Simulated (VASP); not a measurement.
# Sc3Hg (Pm-3m) in VASP: notebook

Sc3Hg is run at these levels: PBEsol; tasks: single point.

Everything below comes from runs of VASP 6.6.1. Logs are shortened: lines on timing, memory, paths and dates and some standing lists are left out, and cuts for length are marked.

### Step 1. The cell of the first run

It takes space group Pm-3m (No. 221, cubic). The conventional cell has a = 4.274 Å, b = 4.274 Å, c = 4.274 Å, α = 90.00°, β = 90.00°, γ = 90.00°. Within 4.0 Å of Sc (site symmetry 4/mmm) lie 8 Sc at 3.02 Å and 4 Hg at 3.02 Å. Hg (site symmetry m-3m) has 12 Sc at 3.02 Å within 4.0 Å.

### Step 2. Single point, PBEsol

Input file INCAR:

```
  PREC = Accurate
  ENCUT = 520
  EDIFF = 1E-6
  ISMEAR = -1
  SIGMA = 0.1
  LREAL = False
  LASPH = True
  NELM = 100
  ALGO = Normal
  ISIF = 2
  LWAVE = False
  LCHARG = False
  GGA = PS
  NBANDS = 30
```

Input file KPOINTS:

```
Automatic mesh
0
Gamma
  6 6 6
```

Input file POSCAR:

```
Sc3Hg
1.0
    4.2744408856      0.0000000000      0.0000000000
    0.0000000000      4.2744408856      0.0000000000
    0.0000000000      0.0000000000      4.2744408856
Sc Hg
3 1
Direct
    0.0000000000      0.5000000000      0.5000000000
    0.5000000000      0.0000000000      0.5000000000
    0.5000000000      0.5000000000      0.0000000000
    0.0000000000      0.0000000000      0.0000000000
```

Potentials or basis: VASP PAW PBE potentials, release 64 (Sc_sv, Hg).

The run is started by

```bash
$ cat potpaw_PBE.64/Sc_sv/POTCAR potpaw_PBE.64/Hg/POTCAR > POTCAR
$ mpirun -np 1 vasp_std > vasp.out
```

OUTCAR:

```text
PREC = Accurate
   ENCUT = 520
   EDIFF = 1E-6
   ISMEAR = -1
   LREAL = False
   LASPH = True
   NELM = 100
   ISIF = 2
   GGA = PS

 ion  position               nearest neighbor table
   1  0.000  0.500  0.500-   2 3.02   3 3.02   4 3.02   3 3.02   4 3.02   2 3.02   4 3.02   4 3.02
                             2 3.02   3 3.02   3 3.02   2 3.02
   2  0.500  0.000  0.500-   1 3.02   3 3.02   4 3.02   3 3.02   4 3.02   1 3.02   3 3.02   3 3.02
                             1 3.02   4 3.02   4 3.02   1 3.02
   3  0.500  0.500  0.000-   1 3.02   2 3.02   4 3.02   1 3.02   2 3.02   2 3.02   4 3.02   2 3.02
                             1 3.02   4 3.02   1 3.02   4 3.02
   4  0.000  0.000  0.000-   1 3.02   2 3.02   3 3.02   1 3.02   2 3.02   1 3.02   3 3.02   1 3.02
                             2 3.02   3 3.02   2 3.02   3 3.02

  LATTYP: Found a simple cubic cell.
 ALAT       =     4.2744408856

  Lattice vectors:

 A1 = (   4.2744408856,   0.0000000000,   0.0000000000)
 A2 = (   0.0000000000,   4.2744408856,   0.0000000000)
 A3 = (   0.0000000000,   0.0000000000,   4.2744408856)

Analysis of symmetry for initial positions (statically):
=====================================================================
 Subroutine PRICEL returns:
 Original cell was already a primitive cell.

 Routine SETGRP: Setting up the symmetry group for a
 simple cubic supercell.

 Subroutine GETGRP returns: Found 48 space group operations
 (whereof 48 operations were pure point group operations)
 out of a pool of 48 trial point group operations.

The static configuration has the point symmetry O_h .

Analysis of symmetry for dynamics (positions and initial velocities):
=====================================================================
 Subroutine PRICEL returns:
 Original cell was already a primitive cell.

 Routine SETGRP: Setting up the symmetry group for a
 simple cubic supercell.

 Subroutine GETGRP returns: Found 48 space group operations
 (whereof 48 operations were pure point group operations)
 out of a pool of 48 trial point group operations.

The dynamic configuration has the point symmetry O_h .

 Subroutine INISYM returns: Found 48 space group operations
 (whereof 48 operations are pure point group operations),
 and found     1 'primitive' translations

----------------------------------------------------------------------------------------

                                     Primitive cell

  volume of cell :      78.0976

  direct lattice vectors                    reciprocal lattice vectors
     4.274440886  0.000000000  0.000000000     0.233948726  0.000000000  0.000000000
     0.000000000  4.274440886  0.000000000     0.000000000  0.233948726  0.000000000
     0.000000000  0.000000000  4.274440886     0.000000000  0.000000000  0.233948726

  length of vectors
     4.274440886  4.274440886  4.274440886     0.233948726  0.233948726  0.233948726

  position of ions in fractional coordinates (direct lattice)
     0.000000000  0.500000000  0.500000000
     0.500000000  0.000000000  0.500000000
     0.500000000  0.500000000  0.000000000
     0.000000000  0.000000000  0.000000000

  ion indices of the primitive-cell ions
   primitive index   ion index
                 1           1
                 2           2
                 3           3
                 4           4

----------------------------------------------------------------------------------------

 KPOINTS: Automatic mesh

Automatic generation of k-mesh.
 Grid dimensions read from file:
 generate k-points for:    6    6    6

 Generating k-lattice:

  Cartesian coordinates                     Fractional coordinates (reciprocal lattice)
     0.038991454  0.000000000  0.000000000     0.166666667  0.000000000  0.000000000
     0.000000000  0.038991454  0.000000000     0.000000000  0.166666667  0.000000000
     0.000000000  0.000000000  0.038991454     0.000000000  0.000000000  0.166666667

  Length of vectors
     0.038991454  0.038991454  0.038991454

  Shift w.r.t. Gamma in fractional coordinates (k-lattice)
     0.000000000  0.000000000  0.000000000

 Subroutine IBZKPT returns following result:
 ===========================================

 Found     20 irreducible k-points:

 Following reciprocal coordinates:
            Coordinates               Weight
  0.000000  0.000000  0.000000      1.000000
  0.166667  0.000000  0.000000      6.000000
  0.333333  0.000000  0.000000      6.000000
  0.500000  0.000000  0.000000      3.000000
  0.166667  0.166667  0.000000     12.000000
  0.333333  0.166667  0.000000     24.000000
[... 12 lines left out ...]
  0.500000  0.500000  0.333333      6.000000
  0.500000  0.500000  0.500000      1.000000
   k-points           NKPTS =     20   k-points in BZ     NKDIM =     20   number of bands    NBANDS=     30
   number of dos      NEDOS =    301   number of ions     NIONS =      4
   total plane-waves  NPLWV =  32768
   dimension x,y,z NGX =    32 NGY =   32 NGZ =   32
   dimension x,y,z NGXF=    64 NGYF=   64 NGZF=   64
   ions per type =               3   1
   NGX,Y,Z   is equivalent  to a cutoff of  12.45, 12.45, 12.45 a.u.
   NGXF,Y,Z  is equivalent  to a cutoff of  24.89, 24.89, 24.89 a.u.
 SYSTEM =  unknown system
   PREC   = accura    normal or accurate (medium, high low for compatibility)
   ISTART =      0    job   : 0-new  1-cont  2-samecut
   ICHARG =      2    charge: 1-file 2-atom 10-const
   ISPIN  =      1    spin polarized calculation?
   LNONCOLLINEAR =      F non collinear calculations
   LSORBIT =      F    spin-orbit coupling
   LASPH  =      T    aspherical Exc in radial PAW
   ENCUT  =  520.0 eV  38.22 Ry    6.18 a.u.   7.95  7.95  7.95*2*pi/ulx,y,z
   NELM   =    100;   NELMIN=  2; NELMDL= -5     # of ELM steps
   EDIFF  = 0.1E-05   stopping-criterion for ELM
   LREAL  =      F    real-space projection
   EDIFFG = 0.1E-04   stopping-criterion for IOM
   NSW    =      0    number of steps for IOM
   IBRION =     -1    ionic relax: 0-MD 1-quasi-New 2-CG
   NFREE  =      0    steps in history (QN), initial steepest desc. (CG)
   ISIF   =      2    stress and relaxation
   ISYM   =      2    0-nonsym 1-usesym 2-fastsym
   POTIM  = 0.5000    time-step for ionic-motion
   TEBEG  =    0.0;   TEEND  =   0.0 temperature during run
   PSTRESS=    0.0 pullay stress
   NELECT =      45.0000    total number of electrons
   NUPDOWN=      -1.0000    fix difference up-down
   EMIN   =  10.00;   EMAX   =-10.00  energy-range for DOS
   EFERMI =   0.00;   METHOD = LEGACY
   ISMEAR =    -1;   SIGMA  =   0.10  broadening in eV -4-tet -1-fermi 0-gaus
   EFERMI_NEDOS =   21; number of points for ismear=-14 and -15
   IALGO  =     38    algorithm
   IMIX   =      4    mixing-type and parameters
     AMIX     =   0.40;   BMIX     =  1.00
     AMIX_MAG =   1.60;   BMIX_MAG =  1.00
  volume/ion in A,a.u.               =      19.52       131.76
  Fermi-wavevector in a.u.,A,eV,Ry     =   1.362280  2.574336 25.249781  1.855807
  Thomas-Fermi vector in A             =   2.488783
   LORBIT       =      0    0 simple, 1 ext, 2 COOP (PROOUT), +10 PAW based schemes
   GGA     = PS    functional components
   LHFCALC =     F    Hartree Fock is set to
   AEXX    =    0.0000 exact exchange contribution
   IVDW    =     0    specifies the selected vdW correction
   LEPSILON=     F    determine dielectric tensor
   LRPA    =     F    only Hartree local field effects (RPA)
 non-spin polarized calculation
  energy-cutoff  :      520.00
  volume of cell :       78.10
 maximum number of plane-waves:      2176
 NGX is ok and might be reduce to    32
   NGX = 15   NGY = 15   NGZ = 15

 number of electron      45.0000022 magnetization

 Free energy of the ion-electron system (eV)
  ---------------------------------------------------
  ext. energy  EPLUGINS =         0.00000000
  ---------------------------------------------------
  free energy    TOTEN  =       -21.42837323 eV

  energy without entropy =      -21.25258234  energy(sigma->0) =      -21.34047778

 E-fermi :   5.0178     XC(G=0): -11.2709

 val. band max:        5.0042466575   @ k =   0.0000   0.0000   0.0000
 cond. band min:       5.0204349826   @ k =   0.5000   0.1667   0.1667
 fundamental gap:      0.0161883251
 Fermi energy:         5.0177898443

 k-point     1 :       0.0000    0.0000    0.0000
  band No.  band energies     occupation
      1     -44.0738      2.00000
      2     -43.9174      2.00000
      3     -43.9174      2.00000
      4     -23.0491      2.00000
      5     -23.0491      2.00000
      6     -23.0491      2.00000
[... 22 lines left out ...]
     29       8.0268      0.00000
     30       8.0268      0.00000

 k-point     2 :       0.1667    0.0000    0.0000
  band No.  band energies     occupation
      1     -44.0645      2.00000
      2     -43.9266      2.00000
      3     -43.9173      2.00000
      4     -23.0282      2.00000
      5     -23.0282      2.00000
      6     -23.0176      2.00000
[... 22 lines left out ...]
     29       8.3338      0.00000
     30       8.3369      0.00000

 k-point     3 :       0.3333    0.0000    0.0000
  band No.  band energies     occupation
      1     -44.0405      2.00000
      2     -43.9503      2.00000
      3     -43.9170      2.00000
      4     -22.9779      2.00000
      5     -22.9779      2.00000
      6     -22.9283      2.00000
[... 22 lines left out ...]
     29       7.7479      0.00000
     30       8.0054      0.00000

 k-point     4 :       0.5000    0.0000    0.0000
  band No.  band energies     occupation
      1     -44.0213      2.00000
      2     -43.9694      2.00000
      3     -43.9168      2.00000
      4     -22.9447      2.00000
      5     -22.9447      2.00000
      6     -22.8192      2.00000
[... 22 lines left out ...]
     29       7.5992      0.00000
     30       7.6675      0.00000

 k-point     5 :       0.1667    0.1667    0.0000
  band No.  band energies     occupation
      1     -44.0557      2.00000
      2     -43.9303      2.00000
      3     -43.9221      2.00000
      4     -23.0440      2.00000
      5     -23.0068      2.00000
      6     -22.9575      2.00000
[... 22 lines left out ...]
     29       8.1821      0.00000
     30       8.3683      0.00000
[... 394 lines left out ...]
     29       8.0330      0.00000
     30       8.0338      0.00000

 k-point    18 :       0.5000    0.3333    0.3333
  band No.  band energies     occupation
      1     -43.9815      2.00000
      2     -43.9684      2.00000
      3     -43.9554      2.00000
      4     -23.1747      2.00000
      5     -22.9779      2.00000
      6     -22.9616      2.00000
[... 22 lines left out ...]
     29       7.9746      0.00000
     30       8.0186      0.00000

 k-point    19 :       0.5000    0.5000    0.3333
  band No.  band energies     occupation
      1     -43.9683      2.00000
      2     -43.9682      2.00000
      3     -43.9682      2.00000
      4     -23.2091      2.00000
      5     -23.0034      2.00000
      6     -22.9678      2.00000
[... 22 lines left out ...]
     29       7.9270      0.00000
     30       7.9364      0.00000

 k-point    20 :       0.5000    0.5000    0.5000
  band No.  band energies     occupation
      1     -43.9681      2.00000
      2     -43.9681      2.00000
      3     -43.9681      2.00000
      4     -23.2517      2.00000
      5     -23.0014      2.00000
      6     -23.0014      2.00000
[... 22 lines left out ...]
     29       7.8289      0.00000
     30       7.8289      0.00000

------------------------ aborting loop because EDIFF is reached ----------------------------------------

  FORCE on cell =-STRESS in cart. coord.  units (eV):
  Direction    XX          YY          ZZ          XY          YZ          ZX
  --------------------------------------------------------------------------------------
  -------------------------------------------------------------------------------------
  Total        3.9806154      3.9806154      3.9806154     -0.0000000     -0.0000000     -0.0000000
  in kB       81.6625346     81.6625346     81.6625346     -0.0000000     -0.0000000     -0.0000000
  external PRESSURE =      81.6625346 kB  Pullay stress =       0.0000000 kB

 VOLUME and BASIS-vectors are now :
 -----------------------------------------------------------------------------
  energy-cutoff  :      520.00
  volume of cell :       78.10
      direct lattice vectors                 reciprocal lattice vectors
     4.274440886  0.000000000  0.000000000     0.233948726  0.000000000  0.000000000
     0.000000000  4.274440886  0.000000000     0.000000000  0.233948726  0.000000000
     0.000000000  0.000000000  4.274440886     0.000000000  0.000000000  0.233948726

 POSITION                                       TOTAL-FORCE (eV/Angst)
 -----------------------------------------------------------------------------------
      0.00000      2.13722      2.13722         0.000000      0.000000      0.000000
      2.13722      0.00000      2.13722         0.000000      0.000000      0.000000
      2.13722      2.13722      0.00000         0.000000      0.000000      0.000000
      0.00000      0.00000      0.00000         0.000000      0.000000      0.000000
 -----------------------------------------------------------------------------------
    total drift:                                0.000000     -0.000000     -0.000000

  FREE ENERGIE OF THE ION-ELECTRON SYSTEM (eV)
  ---------------------------------------------------
  free  energy   TOTEN  =       -21.4283732256 eV

  energy  without entropy=      -21.2525823380  energy(sigma->0) =      -21.34047778
```

It took 14 s on 1 thread of AMD EPYC 9R45 (Zen 5), shared host; peak memory 0.17 GiB.

What came out:

```yaml
Free_energy: -21.4284 eV
Pressure: 8.2 GPa
Band_gap_on_the_k_mesh: zero (an odd number of electrons rules out a gap without spin polarisation)
```

Caveat: the cell stands under pressure; the PAW data sets were made with another functional, which shifts forces and pressure a little; spin-orbit coupling is left out, which moves the levels of the heavy elements.

### Step 3. Single point, PBEsol

This run uses another cell than the first one, of 19.93 Å³/atom.

Input file INCAR:

```
  PREC = Accurate
  ENCUT = 520
  EDIFF = 1E-7
  ISMEAR = -1
  SIGMA = 0.1
  LREAL = F
  LASPH = T
  NELM = 100
  ALGO = Normal
  ISIF = 2
  LWAVE = F
  LCHARG = F
  GGA = PS
  NBANDS = 30
```

Input file KPOINTS:

```
regular mesh
0
Gamma
  6 6 6
```

Input file POSCAR:

```
Sc3Hg
1.0
    4.3038093336      0.0000000000      0.0000000000
    0.0000000000      4.3038093336      0.0000000000
    0.0000000000      0.0000000000      4.3038093336
Sc Hg
3 1
Direct
    0.0000000000      0.5000000000      0.5000000000
    0.5000000000      0.0000000000      0.5000000000
    0.5000000000      0.5000000000      0.0000000000
    0.0000000000      0.0000000000      0.0000000000
```

Potentials or basis: VASP PAW PBE potentials, release 64 (Sc_sv, Hg).

The run is started by

```bash
$ cat potpaw_PBE.64/Sc_sv/POTCAR potpaw_PBE.64/Hg/POTCAR > POTCAR
$ mpirun -np 1 vasp_std > vasp.out
```

Run time: 19 s. Hardware: 1 thread of AMD EPYC 9R45 (Zen 5), shared host; peak memory 0.17 GiB.

The run converged. Its results:

```yaml
Free_energy: -21.5014 eV
Pressure: 6.1 GPa
Band_gap_on_the_k_mesh: zero (an odd number of electrons rules out a gap without spin polarisation)
```

Levels at points of the mesh, in eV from the Fermi level:
```csv
k point,band 20,band 21,band 22,band 23,band 24,band 25
"(0.00, 0.00, 0.00)",-0.15,-0.15,-0.15,-0.02,-0.02,1.54
"(0.50, 0.00, 0.00)",-1.45,-0.56,-0.56,-0.09,1.09,1.20
"(0.50, 0.50, 0.00)",-2.60,-1.18,-0.68,0.10,0.37,0.37
"(0.50, 0.50, 0.50)",-0.96,-0.96,-0.53,-0.53,-0.53,0.59
```

Caveat: the cell stands under pressure; the PAW data sets were made with another functional, which shifts forces and pressure a little; spin-orbit coupling is left out, which moves the levels of the heavy elements.

### Step 4. Single point, PBEsol

This run uses another cell than the first one, of 20.37 Å³/atom.

Input file INCAR:

```
  PREC = Accurate
  ENCUT = 520
  EDIFF = 1E-6
  ISMEAR = -1
  SIGMA = 0.1
  LREAL = F
  LASPH = T
  NELM = 60
  ALGO = Normal
  ISIF = 2
  LWAVE = F
  LCHARG = F
  GGA = PS
  NBANDS = 30
```

Input file KPOINTS:

```
Automatic mesh
0
Gamma
  6 6 6
```

Input file POSCAR:

```
Sc3Hg
1.0
    4.3350095152      0.0000000000      0.0000000000
    0.0000000000      4.3350095152      0.0000000000
    0.0000000000      0.0000000000      4.3350095152
Sc Hg
3 1
Direct
    0.0000000000      0.5000000000      0.5000000000
    0.5000000000      0.0000000000      0.5000000000
    0.5000000000      0.5000000000      0.0000000000
    0.0000000000      0.0000000000      0.0000000000
```

The run is started by

```bash
$ cat potpaw_PBE.64/Sc_sv/POTCAR potpaw_PBE.64/Hg/POTCAR > POTCAR
$ mpirun -np 1 vasp_std > vasp.out
```

Run time: 20 s. Hardware: 1 thread of AMD EPYC 9R45 (Zen 5), shared host; peak memory 0.17 GiB.

It converged, with:

```
Free energy            : -21.5582 eV
Pressure               : 4.1 GPa
Band gap on the k mesh : zero (an odd number of electrons rules out a gap without spin polarisation)
```

Levels at points of the mesh, in eV from the Fermi level:
```
           k point  band 20  band 21  band 22  band 23  band 24  band 25
(0.00, 0.00, 0.00)    -0.14    -0.14    -0.14    -0.03    -0.03     1.48
(0.50, 0.00, 0.00)    -1.41    -0.54    -0.54    -0.07     1.06     1.17
(0.50, 0.50, 0.00)    -2.58    -1.20    -0.64     0.10     0.38     0.38
(0.50, 0.50, 0.50)    -0.96    -0.96    -0.55    -0.55    -0.55     0.53
```

Caveat: the cell stands under pressure; the PAW data sets were made with another functional, which shifts forces and pressure a little; spin-orbit coupling is left out, which moves the levels of the heavy elements.

### Step 5. Summary

```csv
cell,gap on the mesh (eV),pressure (GPa)
"a = 4.274 Å, 4 atoms",none,8.2
"a = 4.304 Å, 4 atoms",none,6.1
"a = 4.335 Å, 4 atoms",none,4.1
```

Alike in all rows: task single point; level PBEsol; potentials or basis VASP PAW PBE potentials, release 64 (Sc_sv, Hg); no spin polarisation; k mesh 6 × 6 × 6; cutoff (eV) 520; smearing fermi-dirac 0.1 eV.

Caveats: the cell stands under pressure; the PAW data sets were made with another functional, which shifts forces and pressure a little; spin-orbit coupling is left out, which moves the levels of the heavy elements.

Absolute energies hang on the potentials; compare differences alone.

The gap in the log of VASP goes by the Fermi energy; the results here count the filled bands.